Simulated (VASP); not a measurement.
# Cs5Ga3Se7 (Cs5Ga3Se7 (C2/m)) (C2/m) in VASP: single point with LDA

Aim: the single point of Cs5Ga3Se7 (Cs5Ga3Se7 (C2/m)) with LDA.

Everything below comes from runs of VASP 6.6.1. Logs are shortened: lines on timing, memory, paths and dates and some standing lists are left out, and cuts for length are marked.

## Step 1: The cell of the first run

The structure is monoclinic, space group C2/m (No. 12). The conventional cell has a = 17.804 Å, b = 12.420 Å, c = 9.509 Å, α = 90.00°, β = 109.50°, γ = 90.00°. Within 4.5 Å of Cs (site symmetry 1) lie 8 Se at 3.40 to 4.17 Å and 4 Ga at 3.94 to 4.37 Å and 3 Cs at 4.10 to 4.23 Å. Cs (site symmetry 2) has 8 Se at 3.54 to 3.97 Å and 4 Ga at 3.85 to 4.36 Å and 4 Cs at 4.21 to 4.50 Å within 4.7 Å. Cs (site symmetry 2) has 8 Se at 3.30 to 3.97 Å and 1 Cs at 3.65 Å within 4.3 Å. Within 4.5 Å of Cs (site symmetry m) lie 5 Se at 3.42 to 3.53 Å and 3 Cs at 3.76 to 4.23 Å and 2 Ga at 3.97 to 4.02 Å. Ga (site symmetry m) has 4 Se at 2.38 to 2.42 Å within 3.1 Å. Ga (site symmetry m) has 4 Se at 2.40 to 2.41 Å and 2 Ga at 3.11 to 3.14 Å within 3.2 Å. Ga (site symmetry m) has 4 Se at 2.34 to 2.47 Å within 3.1 Å. Se (site symmetry 1) has 2 Ga at 2.40 to 2.42 Å within 3.2 Å.

## Step 2: Single point, LDA

The input, INCAR:

```
SYSTEM = Cs5Ga3Se7
ALGO     = Normal         ! electronic algorithm
EDIFF    = 1E-7           ! SCF threshold, eV
ENCUT    = 520            ! plane-wave cutoff, eV
ISIF     = 2              ! what is computed and relaxed
ISMEAR   = -1             ! smearing method
KPAR     = 4            
LASPH    = .True.         ! aspherical terms in the spheres
LCHARG   = .False.        ! write CHGCAR
LREAL    = Auto         
LWAVE    = .False.        ! write WAVECAR
NBANDS   = 147            ! bands
NELM     = 80             ! most SCF steps
PREC     = Accurate       ! precision mode
SIGMA    = 0.01           ! smearing width, eV
```

The input, KPOINTS:

```
k-points
0
Gamma
  3 3 3
  0 0 0
```

The input, POSCAR:

```
Cs5Ga3Se7
1.0
    8.9011942603     -6.2099592280     -0.1176174746
    8.9011942603      6.2099592280     -0.1176174746
   -3.0554998200      0.0000000000      9.0047988812
Cs Ga Se
10 6 14
Direct
    0.9771346696      0.5596488173      0.7177193564
    0.5596488173      0.9771346696      0.7177193564
    0.0228653304      0.4403511827      0.2822806436
    0.4403511827      0.0228653304      0.2822806436
    0.7162723563      0.2837276437      0.0000000000
    0.2837276437      0.7162723563      0.0000000000
    0.1470867423      0.8529132577      0.5000000000
    0.8529132577      0.1470867423      0.5000000000
    0.5764932787      0.5764932787      0.6925316313
    0.4235067213      0.4235067213      0.3074683687
    0.7856309765      0.7856309765      0.1832959876
    0.2143690235      0.2143690235      0.8167040124
    0.9280830618      0.9280830618      0.0580299484
    0.0719169382      0.0719169382      0.9419700516
    0.6515873082      0.6515873082      0.3378491342
    0.3484126918      0.3484126918      0.6621508658
    1.0025455550      0.7077474044      0.1140089700
    0.7077474044      1.0025455550      0.1140089700
   -0.0025455550      0.2922525956      0.8859910300
    0.2922525956     -0.0025455550      0.8859910300
    0.7986648510      0.7986648510      0.4406595782
    0.2013351490      0.2013351490      0.5593404218
    0.9311989774      0.9311989774      0.8069826900
    0.0688010226      0.0688010226      0.1930173100
    0.6443240363      0.6443240363      0.0738851444
    0.3556759637      0.3556759637      0.9261148556
    0.7527416462      0.4386409552      0.3966788976
    0.4386409552      0.7527416462      0.3966788976
    0.2472583538      0.5613590448      0.6033211024
    0.5613590448      0.2472583538      0.6033211024
```

Potentials or basis: VASP PAW LDA potentials, release 64 (Cs_sv, Ga_d, Se).

On the command line:

```sh
$ cat potpaw_LDA.64/Cs_sv/POTCAR potpaw_LDA.64/Ga_d/POTCAR potpaw_LDA.64/Se/POTCAR > POTCAR
$ mpirun -np 4 vasp_std > vasp.out
```

OUTCAR:

```text
SYSTEM = Cs5Ga3Se7
   EDIFF = 1E-7
   ENCUT = 520
   ISIF = 2
   ISMEAR = -1
   LASPH = .True.
   LREAL = Auto
   NELM = 80
   PREC = Accurate

 ion  position               nearest neighbor table
   1  0.977  0.560  0.718-
   2  0.560  0.977  0.718-
   3  0.023  0.440  0.282-
   4  0.440  0.023  0.282-
   5  0.716  0.284  0.000-
   6  0.284  0.716  0.000-
   7  0.147  0.853  0.500-
   8  0.853  0.147  0.500-
   9  0.576  0.576  0.693-
  10  0.424  0.424  0.307-
  11  0.786  0.786  0.183-  21 2.38  25 2.38  17 2.42  18 2.42
  12  0.214  0.214  0.817-  22 2.38  26 2.38  19 2.42  20 2.42
  13  0.928  0.928  0.058-  24 2.40  18 2.40  17 2.40  23 2.41
  14  0.072  0.072  0.942-  23 2.40  20 2.40  19 2.40  24 2.41
  15  0.652  0.652  0.338-  27 2.34  28 2.34  25 2.47  21 2.47
  16  0.348  0.348  0.662-  29 2.34  30 2.34  26 2.47  22 2.47
  17  0.003  0.708  0.114-  13 2.40  11 2.42
  18  0.708  0.003  0.114-  13 2.40  11 2.42
  19  0.997  0.292  0.886-  14 2.40  12 2.42
  20  0.292  0.997  0.886-  14 2.40  12 2.42
  21  0.799  0.799  0.441-  11 2.38  15 2.47
  22  0.201  0.201  0.559-  12 2.38  16 2.47
  23  0.931  0.931  0.807-  14 2.40  13 2.41
  24  0.069  0.069  0.193-  13 2.40  14 2.41
  25  0.644  0.644  0.074-  11 2.38  15 2.47
  26  0.356  0.356  0.926-  12 2.38  16 2.47
  27  0.753  0.439  0.397-  15 2.34
  28  0.439  0.753  0.397-  15 2.34
  29  0.247  0.561  0.603-  16 2.34
  30  0.561  0.247  0.603-  16 2.34

  LATTYP: Found a base centered monoclinic cell.
 ALAT       =    17.8039426117
 B/A-ratio  =     0.6975937143
 C/A-ratio  =     0.5340993215
 COS(beta)  =    -0.3338084554

  Lattice vectors:

 A1 = (   8.9011942603,  -6.2099592280,  -0.1176174746)
 A2 = (   8.9011942603,   6.2099592280,  -0.1176174746)
 A3 = (  -3.0554998200,   0.0000000000,   9.0047988812)

Analysis of symmetry for initial positions (statically):
=====================================================================
 Subroutine PRICEL returns:
 Original cell was already a primitive cell.

 Routine SETGRP: Setting up the symmetry group for a
 base centered monoclinic supercell.

 Subroutine GETGRP returns: Found  4 space group operations
 (whereof  4 operations were pure point group operations)
 out of a pool of  4 trial point group operations.

The static configuration has the point symmetry C_2h.

Analysis of symmetry for dynamics (positions and initial velocities):
=====================================================================
 Subroutine PRICEL returns:
 Original cell was already a primitive cell.

 Routine SETGRP: Setting up the symmetry group for a
 base centered monoclinic supercell.

 Subroutine GETGRP returns: Found  4 space group operations
 (whereof  4 operations were pure point group operations)
 out of a pool of  4 trial point group operations.

The dynamic configuration has the point symmetry C_2h.

 Subroutine INISYM returns: Found  4 space group operations
 (whereof  4 operations are pure point group operations),
 and found     1 'primitive' translations

----------------------------------------------------------------------------------------

                                     Primitive cell

  volume of cell :     991.0360

  direct lattice vectors                    reciprocal lattice vectors
     8.901194260 -6.209959228 -0.117617475     0.056425229 -0.080515827  0.019146155
     8.901194260  6.209959228 -0.117617475     0.056425229  0.080515827  0.019146155
    -3.055499820  0.000000000  9.004798881     0.001474012  0.000000000  0.111552058

  length of vectors
    10.853971013 10.853971013  9.509073669     0.100165763  0.100165763  0.111561796

  position of ions in fractional coordinates (direct lattice)
     0.977134670  0.559648817  0.717719356
     0.559648817  0.977134670  0.717719356
     0.022865330  0.440351183  0.282280644
     0.440351183  0.022865330  0.282280644
     0.716272356  0.283727644  1.000000000
     0.283727644  0.716272356  1.000000000
[... 22 lines left out ...]
     0.247258354  0.561359045  0.603321102
     0.561359045  0.247258354  0.603321102

  ion indices of the primitive-cell ions
   primitive index   ion index
                 1           1
                 2           2
                 3           3
                 4           4
                 5           5
                 6           6
[... 22 lines left out ...]
                29          29
                30          30

----------------------------------------------------------------------------------------

 KPOINTS: k-points

Automatic generation of k-mesh.
 Grid dimensions read from file:
 generate k-points for:    3    3    3

 Generating k-lattice:

  Cartesian coordinates                     Fractional coordinates (reciprocal lattice)
     0.018808410 -0.026838609  0.006382052     0.333333333  0.000000000  0.000000000
     0.018808410  0.026838609  0.006382052     0.000000000  0.333333333  0.000000000
     0.000491337  0.000000000  0.037184019     0.000000000  0.000000000  0.333333333

  Length of vectors
     0.033388588  0.033388588  0.037187265

  Shift w.r.t. Gamma in fractional coordinates (k-lattice)
     0.000000000  0.000000000  0.000000000

 Subroutine IBZKPT returns following result:
 ===========================================

 Found     10 irreducible k-points:

 Following reciprocal coordinates:
            Coordinates               Weight
  0.000000  0.000000  0.000000      1.000000
  0.333333 -0.000000 -0.000000      4.000000
  0.333333  0.333333  0.000000      2.000000
 -0.333333  0.333333  0.000000      2.000000
  0.000000  0.000000  0.333333      2.000000
  0.333333 -0.000000  0.333333      4.000000
 -0.333333 -0.000000  0.333333      4.000000
  0.333333  0.333333  0.333333      2.000000
 -0.333333  0.333333  0.333333      4.000000
 -0.333333 -0.333333  0.333333      2.000000
   k-points           NKPTS =     10   k-points in BZ     NKDIM =     10   number of bands    NBANDS=    147
   number of dos      NEDOS =    301   number of ions     NIONS =     30
   total plane-waves  NPLWV = 508032
   dimension x,y,z NGX =    84 NGY =   84 NGZ =   72
   dimension x,y,z NGXF=   168 NGYF=  168 NGZF=  144
   ions per type =              10   6  14
   NGX,Y,Z   is equivalent  to a cutoff of  12.87, 12.87, 12.59 a.u.
   NGXF,Y,Z  is equivalent  to a cutoff of  25.73, 25.73, 25.18 a.u.
 SYSTEM =  Cs5Ga3Se7
   PREC   = accura    normal or accurate (medium, high low for compatibility)
   ISTART =      0    job   : 0-new  1-cont  2-samecut
   ICHARG =      2    charge: 1-file 2-atom 10-const
   ISPIN  =      1    spin polarized calculation?
   LNONCOLLINEAR =      F non collinear calculations
   LSORBIT =      F    spin-orbit coupling
   LASPH  =      T    aspherical Exc in radial PAW
   ENCUT  =  520.0 eV  38.22 Ry    6.18 a.u.  20.18 20.18 17.68*2*pi/ulx,y,z
   NELM   =     80;   NELMIN=  2; NELMDL= -5     # of ELM steps
   EDIFF  = 0.1E-06   stopping-criterion for ELM
   LREAL  =      T    real-space projection
   EDIFFG = 0.1E-05   stopping-criterion for IOM
   NSW    =      0    number of steps for IOM
   IBRION =     -1    ionic relax: 0-MD 1-quasi-New 2-CG
   NFREE  =      0    steps in history (QN), initial steepest desc. (CG)
   ISIF   =      2    stress and relaxation
   ISYM   =      2    0-nonsym 1-usesym 2-fastsym
   POTIM  = 0.5000    time-step for ionic-motion
   TEBEG  =    0.0;   TEEND  =   0.0 temperature during run
   PSTRESS=    0.0 pullay stress
   NELECT =     252.0000    total number of electrons
   NUPDOWN=      -1.0000    fix difference up-down
   EMIN   =  10.00;   EMAX   =-10.00  energy-range for DOS
   EFERMI =   0.00;   METHOD = LEGACY
   ISMEAR =    -1;   SIGMA  =   0.01  broadening in eV -4-tet -1-fermi 0-gaus
   EFERMI_NEDOS =   21; number of points for ismear=-14 and -15
   IALGO  =     38    algorithm
   IMIX   =      4    mixing-type and parameters
     AMIX     =   0.40;   BMIX     =  1.00
     AMIX_MAG =   1.60;   BMIX_MAG =  1.00
  volume/ion in A,a.u.               =      33.03       222.93
  Fermi-wavevector in a.u.,A,eV,Ry     =   1.037159  1.959946 14.635761  1.075698
  Thomas-Fermi vector in A             =   2.171583
   LORBIT       =      0    0 simple, 1 ext, 2 COOP (PROOUT), +10 PAW based schemes
   GGA     = CA    functional components
   LHFCALC =     F    Hartree Fock is set to
   AEXX    =    0.0000 exact exchange contribution
   IVDW    =     0    specifies the selected vdW correction
   LEPSILON=     F    determine dielectric tensor
   LRPA    =     F    only Hartree local field effects (RPA)
 non-spin polarized calculation
  energy-cutoff  :      520.00
  volume of cell :      991.04
 maximum number of plane-waves:     26713
 NGX is ok and might be reduce to    84
   NGX = 41   NGY = 41   NGZ = 35

 number of electron     252.0000020 magnetization

 Free energy of the ion-electron system (eV)
  ---------------------------------------------------
  ext. energy  EPLUGINS =         0.00000000
  ---------------------------------------------------
  free energy    TOTEN  =      -121.31795622 eV

  energy without entropy =     -121.31795622  energy(sigma->0) =     -121.31795622

 E-fermi :   1.7236     XC(G=0):  -8.7675

 val. band max:        1.4872659152   @ k =   0.0000   0.0000   0.0000
 cond. band min:       3.6854705970   @ k =   0.0000   0.0000   0.3333
 fundamental gap:      2.1982046818
 Fermi energy:         1.7235843878

 k-point     1 :       0.0000    0.0000    0.0000
  band No.  band energies     occupation
      1     -19.4168      2.00000
      2     -19.3546      2.00000
      3     -19.3164      2.00000
      4     -19.3063      2.00000
      5     -19.3049      2.00000
      6     -19.2873      2.00000
[... 130 lines left out ...]
    137       5.4123      0.00000
    138       5.4815      0.00000

 k-point     2 :       0.3333   -0.0000   -0.0000
  band No.  band energies     occupation
      1     -19.4153      2.00000
      2     -19.3526      2.00000
      3     -19.3237      2.00000
      4     -19.3120      2.00000
      5     -19.2992      2.00000
      6     -19.2902      2.00000
[... 1258 lines left out ...]
    137       5.4610      0.00000
    138       5.4998      0.00000
 [bands above 138 left out]

------------------------ aborting loop because EDIFF is reached ----------------------------------------

  FORCE on cell =-STRESS in cart. coord.  units (eV):
  Direction    XX          YY          ZZ          XY          YZ          ZX
  --------------------------------------------------------------------------------------
  -------------------------------------------------------------------------------------
  Total        1.0829857      1.0592155      0.8961343      0.0000000      0.0000000     -0.1167229
  in kB        1.7508295      1.7124009      1.4487526      0.0000000      0.0000000     -0.1887023
  external PRESSURE =       1.6373277 kB  Pullay stress =       0.0000000 kB

 VOLUME and BASIS-vectors are now :
 -----------------------------------------------------------------------------
  energy-cutoff  :      520.00
  volume of cell :      991.04
      direct lattice vectors                 reciprocal lattice vectors
     8.901194260 -6.209959228 -0.117617475     0.056425229 -0.080515827  0.019146155
     8.901194260  6.209959228 -0.117617475     0.056425229  0.080515827  0.019146155
    -3.055499820  0.000000000  9.004798881     0.001474012  0.000000000  0.111552058

 POSITION                                       TOTAL-FORCE (eV/Angst)
 -----------------------------------------------------------------------------------
     11.48622     -2.59257      6.28217        -0.007284      0.008503      0.003818
     11.48622      2.59257      6.28217        -0.007284     -0.008503      0.003818
      3.26067      2.59257      2.48740         0.007284     -0.008503     -0.003818
      3.26067     -2.59257      2.48740         0.007284      0.008503     -0.003818
      8.90119     -2.68609     -0.11762         0.000000      0.003551     -0.000000
      8.90119      2.68609     -0.11762         0.000000     -0.003551     -0.000000
[... 22 lines left out ...]
      5.35421      1.95055      5.33768         0.014170      0.021997     -0.007347
      5.35421     -1.95055      5.33768         0.014170     -0.021997     -0.007347
 -----------------------------------------------------------------------------------
    total drift:                               -0.000000     -0.000000      0.000000

  FREE ENERGIE OF THE ION-ELECTRON SYSTEM (eV)
  ---------------------------------------------------
  free  energy   TOTEN  =      -121.3179562232 eV

  energy  without entropy=     -121.3179562232  energy(sigma->0) =     -121.31795622
```

Wall time 20 min (4 MPI ranks of Intel Xeon Platinum 8175M at 2.50GHz (Skylake/Cascade Lake), shared host); peak memory 1.4 GiB.

What came out:

```
Free energy            : -121.3180 eV
Pressure               : 0.2 GPa
Largest force          : 0.049 eV/Å
Band gap on the k mesh : 2.20 eV, indirect (least direct gap 2.22 eV)
```

Forces on the atoms (eV/Å):
```
Cs  -0.007  0.009  0.004
Cs  -0.007 -0.009  0.004
Cs   0.007 -0.009 -0.004
Cs   0.007  0.009 -0.004
Cs   0.000  0.004  0.000
Cs   0.000 -0.004  0.000
Cs   0.000  0.012  0.000
Cs   0.000 -0.012  0.000
Cs   0.013  0.000  0.011
Cs  -0.013  0.000 -0.011
Ga   0.011  0.000 -0.007
Ga  -0.011  0.000  0.007
Ga  -0.007  0.000 -0.006
Ga   0.007  0.000  0.006
Ga   0.000  0.000 -0.008
Ga   0.000  0.000  0.008
Se  -0.005 -0.049  0.000
Se  -0.005  0.049  0.000
Se   0.005  0.049  0.000
Se   0.005 -0.049  0.000
Se   0.019  0.000  0.036
Se  -0.019  0.000 -0.036
Se  -0.019  0.000 -0.036
Se   0.019  0.000  0.036
Se  -0.007  0.000 -0.024
Se   0.007  0.000  0.024
Se  -0.014 -0.022  0.007
Se  -0.014  0.022  0.007
Se   0.014  0.022 -0.007
Se   0.014 -0.022 -0.007
```

Caveat: spin-orbit coupling is left out, which moves the levels of the heavy elements. Expect the measured gap to be larger: semilocal functionals such as LDA lack the derivative discontinuity.
